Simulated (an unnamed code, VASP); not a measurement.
# Cross-check of CaF2 (Fluorite) between VASP and the unnamed code

Wanted: the spread between two codes on one cell, functional and k mesh. The cell comes out of the VASP series on this material, whose earlier steps may have relaxed, scaled or displaced it; both programs get it as it stands.

Program: the unnamed code. Level of theory: plane waves, with VASP 6.6.1 beside it; relaxation of cell and atoms at LDA and zone-centre phonons at PBEsol. Results are calculated unless marked as measured.

## 1. Set-up

Symmetry: Fm-3m, No. 225, cubic system. The conventional cell has a = 5.337 Å, b = 5.337 Å, c = 5.337 Å, α = 90.00°, β = 90.00°, γ = 90.00°. Ca has 8 F at 2.31 Å nearest. Nearest to F lie 4 Ca at 2.31 Å. Farther neighbours and most contacts between anions are not listed.

## 2. The unnamed code: relaxation of cell and atoms, LDA

The unnamed code runs on its default PAW (the set named soft_2) files.

The relaxed volume is the usual yardstick between codes: its relative difference is about their pressure difference at one cell divided by the bulk modulus.

Contents of input.yaml:

```yaml
crystal:
  lattice:
    - [0.0, 2.6685766501, 2.6685766501]
    - [2.6685766501, 0.0, 2.6685766501]
    - [2.6685766501, 2.6685766501, 0.0]
  atoms:
    - { symbol: Ca, position: [0.0, 0.0, 0.0] }
    - { symbol: F, position: [0.75, 0.75, 0.75] }
    - { symbol: F, position: [0.25, 0.25, 0.25] }
hamiltonian:
  xc: lda
  pseudopotentials: { kind: paw }
kpoints:
  mp_grid: { grid: [8, 8, 8] }
scf:
  occupations: { method: gaussian, width: 0.03 }
relax:
  f_tol: 0.01
  max_steps: 60
  cell: { stress_tol: 0.05 }
output:
  forces: true
  stress: true
```

Started as:

```console
$ dft run input.yaml --threads 4 --pin off --max-ram 9216MiB --backend cpu --events-out ev --progress --plain --runs-dir out
```

Numbers of over 12 decimals in the logs are rounded to 6 here.

Output:

```text
Engine: dft, aarch64-unknown-linux-gnu
Pseudopotentials: kind: paw
Pseudopotential: Ca, paw, valence charge 10, recommended cutoff 420 eV (normal), Ca.paw
Pseudopotential: F, paw, valence charge 7, recommended cutoff 420 eV (normal), F.paw
Functional definition: SPW92
  exchange = slater_x
  correlation = pw_c
Crystal: 3 atoms, lattice volume = 38.007 Å³
Basis set: ecut = 420 eV, 725 PW (Γ)
Bands: 16, of which v1, the nominal top of the filled ones, is band 12 counted from 1 (11 counted from 0)
Symmetry: 48 space group operations
Space group: Fm-3m (ITA 225), of the structure as read, at distance tolerance 3.4e-5 Å
k-points: 29 of 512
Non-local potential: Ca, projectors of the file, l = 0: 3, l = 1: 2, l = 2: 2
Non-local potential: F, projectors of the file, l = 0: 2, l = 1: 2, l = 2: 1
PAW form: soft (Blöchl's): semilocal exchange-correlation on the pseudo side does not see the compensation charge
PAW frozen core: Ca, regenerated for the run's functional, and the local potential with it (the file was generated under x = pbe(κ = 0.804, μ = 0.219515), c = pbe(β = 0.066725))
PAW frozen core: F, regenerated for the run's functional, and the local potential with it (the file was generated under x = pbe(κ = 0.804, μ = 0.219515), c = pbe(β = 0.066725))
PAW one-centre angular grid: Ca, 110 points (default); XC on 64 Gauss nodes
PAW one-centre angular grid: F, 110 points (default); XC on 64 Gauss nodes
Initial density: superposition of atomic densities (neutral atoms: chi_scale 0, normalization atom), corrected by the library's trained network
Initial wavefunctions: pseudopotential atomic-orbital guess
Functional: x = slater, c = lda
SCF iter   1: F=—  HF=-3366.688054 eV  |F-HF|=—  |Δ(HF+E_count)|=         —  Δρ=1.96e-2  dr2=1.04e-1  ethr=1.77e-3  ⟨swp⟩=6.6  Hψ=2857  notcnv=0
preconditioner: auto → none  [insulator: Δε(μ)=7.067 eV  Ē_g=18.350 eV  σ=0.030 eV  W_gap=1.00  n_scr=14 (ndim 8)  ℏωp=28.3 eV  f_vac=0.104  D(μ)=0.00/eV (n_scr^D=0)  ε∞_Penn≈3.4]
SCF iter   2: F=—  HF=-3366.661640 eV  |F-HF|=—  |Δ(HF+E_count)|=   2.64e-2  Δρ=1.03e-2  dr2=1.90e-2  ethr=4.33e-4  ⟨swp⟩=2.0  Hψ=1100  notcnv=0
SCF iter   3: F=—  HF=-3366.655512 eV  |F-HF|=—  |Δ(HF+E_count)|=   6.13e-3  Δρ=2.03e-3  dr2=7.93e-4  ethr=7.90e-5  ⟨swp⟩=2.0  Hψ=782  notcnv=0
SCF iter   4: F=—  HF=-3366.655273 eV  |F-HF|=—  |Δ(HF+E_count)|=   2.39e-4  Δρ=4.76e-4  dr2=2.32e-5  ethr=3.31e-6  ⟨swp⟩=2.4  Hψ=791  notcnv=0
SCF iter   5: F=—  HF=-3366.655268 eV  |F-HF|=—  |Δ(HF+E_count)|=   5.83e-6  Δρ=3.30e-5  dr2=1.65e-7  ethr=9.68e-8  ⟨swp⟩=2.4  Hψ=743  notcnv=0
SCF iter   6: F=-3366.655268 eV  HF=-3366.655268 eV  |F-HF|=2.33e-9  |Δ(HF+E_count)|=   7.80e-9  Δρ=3.40e-6  dr2=2.98e-9  ethr=4.17e-10  ⟨swp⟩=4.0  Hψ=1504  notcnv=0
SCF 1 converged in 6 iterations: F = -3366.655268 eV  dr2 = 2.98e-9
  greatest PAW one-centre occupation: 0.996 electrons in one spin orbital (limit 2), on the Ca atom at site 0 (counted from 0), in its partial waves of l = 0
relax step   1: F+E_penalty+E_count = -3366.65526754 eV  Δ(F+E_penalty+E_count) = +0.000e0 eV  max|allowed force component| = 5.397e-18 eV/Å  Δτ_max = 0.0000 Å  P = -0.632 GPa  Ω = 38.007 Å³  (6 SCF iters, dr2 threshold 1.00e-7 eV, accepted)
[...]
relax step   2: F+E_penalty+E_count = -3366.65671500 eV  Δ(F+E_penalty+E_count) = -1.447e-3 eV  max|allowed force component| = 4.356e-17 eV/Å  Δτ_max = 0.0000 Å  P = -0.096 GPa  Ω = 37.822 Å³  energy of the carried Pulay correction = +1.026e-3 eV  (4 SCF iters, dr2 threshold 3.00e-7 eV, accepted)
[...]
relax step   3: F+E_penalty+E_count = -3366.65690822 eV  Δ(F+E_penalty+E_count) = -1.932e-4 eV  max|allowed force component| = 5.243e-17 eV/Å  Δτ_max = 0.0000 Å  P = +0.001 GPa  Ω = 37.789 Å³  energy of the carried Pulay correction = +1.209e-3 eV  (4 SCF iters, dr2 threshold 2.31e-8 eV, accepted)
[...]
relax step   4: F+E_penalty+E_count = -3366.65596433 eV  Δ(F+E_penalty+E_count) = +9.439e-4 eV  max|allowed force component| = 4.472e-17 eV/Å  Δτ_max = 0.0000 Å  P = -0.057 GPa  Ω = 37.789 Å³  stress off target by 5.68e-2 GPa  SCF on the basis re-selected at this cell (its energy is not comparable with the rows above)  (5 SCF iters)
[...]
relax step   5: F+E_penalty+E_count = -3366.65607320 eV  Δ(F+E_penalty+E_count) = -1.089e-4 eV  max|allowed force component| = 3.161e-17 eV/Å  Δτ_max = 0.0000 Å  P = -0.003 GPa  Ω = 37.770 Å³  energy of the carried Pulay correction = +1.053e-4 eV  (4 SCF iters, dr2 threshold 8.07e-9 eV, accepted)
[...]
relax step   6: F+E_penalty+E_count = -3366.65607320 eV  Δ(F+E_penalty+E_count) = -2.333e-10 eV  max|allowed force component| = 2.776e-17 eV/Å  Δτ_max = 0.0000 Å  P = -0.005 GPa  Ω = 37.770 Å³  stress off target by 4.89e-3 GPa  SCF on the basis re-selected at this cell (its energy is not comparable with the rows above)  (5 SCF iters)
basis re-selected at this cell: Δ(F+E_penalty+E_count) = -2.333e-10 eV, ΔP = -0.002 GPa vs the last step (what re-selecting the basis moved, of the pressure what is left beyond the Pulay correction that the steps carried, after the strain that the cell walked since its last selection, with what the two solves' SCF thresholds leave and, on support functions, any second-order correction that the steps lacked; it is no  [...]
SCF converged after 5 iterations
Free energy (F): -3366.656073 eV
Harris-Foulkes:  -3366.656073 eV  (|F-HF|=5.91e-12)
Internal energy: -3366.656073 eV  (E = F + TS)
E sigma→0 (E₀):  -3366.656073 eV
Fermi energy:    7.344756 eV
--- Per-component energies (eV) ---
  E_band       = -173.912696
  E_kinetic    = 691.832982
  E_local      = -1725.574244  (includes V_loc(G=0)·N_el)
  E_nonlocal   = 218.438304
  E_hartree    = 608.371767
  E_xc         = -293.504407
  E_vxc        = -374.962430  (∫ρ·V_xc dr)
  E_paw        = -1191.637582  (= ΣΔE_a)
  E_vpaw       = -200.394962  (= ΣTr[D̂ρ^β])
  E_aug_tail   = 0.004083  (compensation charges beyond the density's cutoff)
  E_ewald      = -1675.096645
  E_core_change = 0.509669  (= ΣΔE_core)
  E_smearing   = -0.000000  (= −TS)
  E_closure    = 0.000000  (closes the sum)
  Σ components = -3366.656073   (vs F -3366.656073, Δ=0.00e0)
--- Forces (eV/Å), atoms counted from 1 ---
  atom   1  Ca     0.00000000     0.00000000     0.00000000
  atom   2  F      0.00000000     0.00000000     0.00000000
  atom   3  F     -0.00000000    -0.00000000    -0.00000000
  max |Σ_I F_I| component: 1.39e-17 eV/Å
--- Stress (GPa, compression-positive) ---
       -0.004894      -0.000000      -0.000000
       -0.000000      -0.004894      -0.000000
       -0.000000      -0.000000      -0.004894
  P = ⅓ Tr σ = -0.0049 GPa (-0.049 kbar)
--- Relaxed structure (4 steps of the walk, 4 accepted, 2 SCFs on fresh bases) ---
  F+E_penalty+E_count = -3366.65607320 eV   max|allowed force component| = 2.776e-17 eV/Å   (the final SCF, on the basis selected at the relaxed cell)
  cell:  # Å, volume = 37.7699 Å³
    - [0, 2.663004, 2.663004]
    - [2.663004, 0, 2.663004]
    - [2.663004, 2.663004, 0]
  atoms:
    - { symbol: Ca, position: [0, 0, 0] }
    - { symbol: F, position: [0.750000, 0.750000, 0.750000] }
    - { symbol: F, position: [0.25, 0.25, 0.25] }
```

The job ended after 2.3 s (4 threads of Arm Neoverse V1, shared host; peak memory 0.29 GiB).

## 3. VASP: relaxation of cell and atoms, LDA

The same cell, functional (in two slightly different forms), mesh and smearing now go to VASP, with its own data sets and cutoff.

Lines of VASP's logs that name or quote its potential files are left out.

Contents of INCAR:

```
SYSTEM = CaF2
PREC = Accurate
ENCUT = 520
EDIFF = 1E-07
NELM = 100
ISMEAR = 0
SIGMA = 0.03
LREAL = .FALSE.
ALGO = Normal
GGA = CA
NBANDS = 18
LORBIT = 11
LWAVE = .FALSE.
LCHARG = .FALSE.
KPAR = 2
IBRION = 2
NSW = 50
ISIF = 3
EDIFFG = -0.002
```

Contents of POSCAR:

```
CaF2
1.0
    0.0000000000      2.6685766501      2.6685766501
    2.6685766501      0.0000000000      2.6685766501
    2.6685766501      2.6685766501      0.0000000000
Ca F
1 2
Direct
    0.0000000000      0.0000000000      0.0000000000
    0.7500000000      0.7500000000      0.7500000000
    0.2500000000      0.2500000000      0.2500000000
```

Contents of KPOINTS:

```
Automatic mesh
0
Gamma
8 8 8
0 0 0
```

The projector-augmented-wave data sets are Ca_sv and F (LDA family, release 64).

Started as:

```console
$ mpirun -np 2 vasp_std
```

Output:

```text
[banner, memory and clock lines left out]
running    2 mpi-ranks, on    1 nodes
 distrk:  each k-point on    1 cores,    2 groups
 distr:  one band on    1 cores,    1 groups

 POSCAR found type information on POSCAR CaF
 POSCAR found :  2 types and       3 ions
 LDA part: xc-table for (Slater(with rela. corr.)+CA(PZ))
 , standard interpolation
 POSCAR, INCAR and KPOINTS ok, starting setup
 FFT: planning ... GRIDC
 FFT: planning ... GRID_SOFT
 FFT: planning ... GRID
 WAVECAR not read
 entering main loop
       N       E                     dE             d eps       ncg     rms          rms(c)
DAV:   1     0.218374828174E+03    0.21837E+03   -0.13787E+04  1044   0.137E+03
DAV:   2    -0.950956078764E+01   -0.22788E+03   -0.22236E+03  1280   0.373E+02
DAV:   3    -0.199258480854E+02   -0.10416E+02   -0.10382E+02  1130   0.843E+01
DAV:   4    -0.202848810370E+02   -0.35903E+00   -0.35870E+00  1720   0.121E+01
DAV:   5    -0.202875502698E+02   -0.26692E-02   -0.26692E-02  1162   0.116E+00    0.770E+00
DAV:   6    -0.190689494991E+02    0.12186E+01   -0.53186E+00  1074   0.164E+01    0.303E+00
DAV:   7    -0.190270193715E+02    0.41930E-01   -0.15580E-01  1222   0.373E+00    0.165E+00
DAV:   8    -0.190067815701E+02    0.20238E-01   -0.30832E-02  1284   0.195E+00    0.169E-01
DAV:   9    -0.190071993592E+02   -0.41779E-03   -0.42646E-03  1406   0.506E-01    0.112E-01
DAV:  10    -0.190073422127E+02   -0.14285E-03   -0.40274E-04  1174   0.170E-01    0.215E-02
DAV:  11    -0.190073483374E+02   -0.61248E-05   -0.24833E-05  1192   0.520E-02    0.973E-03
DAV:  12    -0.190073475540E+02    0.78343E-06   -0.90759E-06  1654   0.281E-02    0.313E-03
DAV:  13    -0.190073476424E+02   -0.88360E-07   -0.10381E-06  1156   0.106E-02    0.192E-03
DAV:  14    -0.190073475841E+02    0.58297E-07   -0.30478E-07  1060   0.408E-03
   1 F= -.19007348E+02 E0= -.19007348E+02  d E =-.190073E+02
 curvature:   0.00 expect dE= 0.000E+00 dE for cont linesearch  0.000E+00
 trial: gam= 0.00000 g(F)=  0.793E-46 g(S)=  0.156E-05 ort = 0.000E+00 (trialstep = 0.100E+01)
 search vector abs. value=  0.156E-05
 reached required accuracy - stopping structural energy minimisation
```

Parts of OUTCAR (step 3):

```text
ion  position               nearest neighbor table
   1  0.000  0.000  0.000-   2 2.31   2 2.31   2 2.31   3 2.31   3 2.31   3 2.31   3 2.31   2 2.31

  LATTYP: Found a face centered cubic cell.
 ALAT       =     5.3371533002

 Subroutine GETGRP returns: Found 48 space group operations
 (whereof 48 operations were pure point group operations)

The static configuration has the point symmetry O_h .

 Found     29 irreducible k-points:

   k-points           NKPTS =     29   k-points in BZ     NKDIM =     29   number of bands    NBANDS=     18

   dimension x,y,z NGX =    28 NGY =   28 NGZ =   28
   dimension x,y,z NGXF=    56 NGYF=   56 NGZF=   56

   ENCUT  =  520.0 eV  38.22 Ry    6.18 a.u.   7.02  7.02  7.02*2*pi/ulx,y,z

   NELECT =      24.0000    total number of electrons

 k-points in reciprocal lattice and weights: Automatic mesh
   0.00000000  0.00000000  0.00000000       0.002
   0.12500000  0.00000000  0.00000000       0.016
   0.25000000  0.00000000  0.00000000       0.016
   0.37500000  0.00000000  0.00000000       0.016
   0.50000000  0.00000000  0.00000000       0.008
   0.12500000  0.12500000  0.00000000       0.012
   0.25000000  0.12500000  0.00000000       0.047
   0.37500000  0.12500000  0.00000000       0.047
   0.50000000  0.12500000  0.00000000       0.047
[...]
-0.37500000  0.50000000  0.12500000       0.023
  -0.25000000  0.50000000  0.25000000       0.012

 average (electrostatic) potential at core
       1 -44.9587       2 -76.5042       3 -76.5042

 E-fermi :  -0.7300

 k-point     1 :       0.0000    0.0000    0.0000
  band No.  band energies     occupation
    ...
      8      -3.3700      2.00000
      9      -3.3700      2.00000
     10      -1.2371      2.00000
     11      -1.2371      2.00000
     12      -1.2371      2.00000
     13       6.3513      0.00000
     14       8.3170      0.00000
     15       8.3170      0.00000
     16      10.7838      0.00000
     17      10.7838      0.00000
    ...

 k-point     2 :       0.1250    0.0000    0.0000
  band No.  band energies     occupation
    ...
      8      -3.2885      2.00000
      9      -3.2130      2.00000
     10      -1.4422      2.00000
     11      -1.3183      2.00000
     12      -1.3183      2.00000
     13       6.7694      0.00000
     14       8.3586      0.00000
     15       8.3586      0.00000
     16      10.6115      0.00000
     17      10.7333      0.00000
    ...

 k-point     3 :       0.2500    0.0000    0.0000
  band No.  band energies     occupation
    ...
      8      -3.0775      2.00000
      9      -2.8432      2.00000
     10      -1.8680      2.00000
     11      -1.5208      2.00000
     12      -1.5208      2.00000
     13       7.6928      0.00000
     14       8.4552      0.00000
     15       8.4552      0.00000
     16      10.3295      0.00000
     17      10.6139      0.00000
    ...

  Total       -0.0056794     -0.0056794     -0.0056794      0.0000000      0.0000000      0.0000000
  in kB       -0.2394120     -0.2394120     -0.2394120      0.0000000      0.0000000      0.0000000
  external PRESSURE =      -0.2394120 kB  Pullay stress =       0.0000000 kB

  energy-cutoff  :      520.00
  volume of cell :       38.01
      direct lattice vectors                 reciprocal lattice vectors
     0.000000000  2.668576650  2.668576650    -0.187365800  0.187365800  0.187365800
     2.668576650  0.000000000  2.668576650     0.187365800 -0.187365800  0.187365800
     2.668576650  2.668576650  0.000000000     0.187365800  0.187365800 -0.187365800

 POSITION                                       TOTAL-FORCE (eV/Angst)
 -----------------------------------------------------------------------------------
      0.00000      0.00000      0.00000         0.000000     -0.000000      0.000000
      4.00286      4.00286      4.00286         0.000000      0.000000      0.000000
      1.33429      1.33429      1.33429        -0.000000     -0.000000     -0.000000
 -----------------------------------------------------------------------------------
    total drift:                                0.000000      0.000000      0.000000

  FREE ENERGIE OF THE ION-ELECTRON SYSTEM (eV)
  ---------------------------------------------------
  free  energy   TOTEN  =       -19.0073475841 eV

  energy  without entropy=      -19.0073475841  energy(sigma->0) =      -19.00734758

 reached required accuracy - stopping structural energy minimisation

 total charge
# of ion       s       p       d       tot
------------------------------------------
    1        2.026   5.873   0.258   8.158
    2        1.725   4.376   0.000   6.101
    3        1.725   4.376   0.000   6.101
--------------------------------------------------
tot          5.477  14.625   0.258  20.360

[... 3 further parts left out ...]
```

CONTCAR:

```
CaF2
   1.00000000000000
     0.0000000000000000    2.6685766500999999    2.6685766500999999
     2.6685766500999999    0.0000000000000000    2.6685766500999999
     2.6685766500999999    2.6685766500999999    0.0000000000000000
  Ca              F
     1     2
Direct
     0.0000000000000000    0.0000000000000000    0.0000000000000000
     0.7500000000000000    0.7500000000000000    0.7500000000000000
     0.2500000000000000    0.2500000000000000    0.2500000000000000
```

The gap is read on the k-mesh alone, so it is an upper bound where the band edges lie off the mesh. The run keeps the 48 symmetry operations of its start, so it cannot find a distortion of lower symmetry.

## 4. Differences

Known differences besides the PAW data sets themselves: the two LDA forms differ slightly; both relaxations stop at a tolerance, which leaves soft axes loose, and VASP keeps its plane-wave basis; the cutoff is 420 eV in the unnamed code and 520 eV in VASP; the unnamed code makes its cores anew for this functional, VASP keeps those of its LDA data sets; the unnamed code adds a Pulay correction to the stress that steers its cell, VASP none. Total energies have different zeros and are not compared.

Both answers:

| quantity | unnamed code | VASP | difference |
| --- | --- | --- | --- |
| volume (Å³) | 37.77 | 38.01 | -0.63 % |
| edge a after relaxation, in the typed setting (Å) | 3.766 | 3.774 | -0.21 % |

The walks stopped with 0.00 GPa left in the unnamed code and -0.02 GPa in VASP; each walk ends within a tolerance, so the volume difference is uncertain by about these residues over the bulk modulus, most in soft cells.

(Part 1 of 2 ends here.)

[Lines on the potential files, build, host, timing and source positions are cut from VASP's logs without a mark.]

[Logs are printed without paths, hosts, clocks, repeated set-up lines and the standing remarks that a program may print on its own settings, such as how far it seeks lower states.]

[Hosts, paths, dates, database ids (printed as entryN), source tags and the programs' standing remarks are cut or masked in the printed files.]
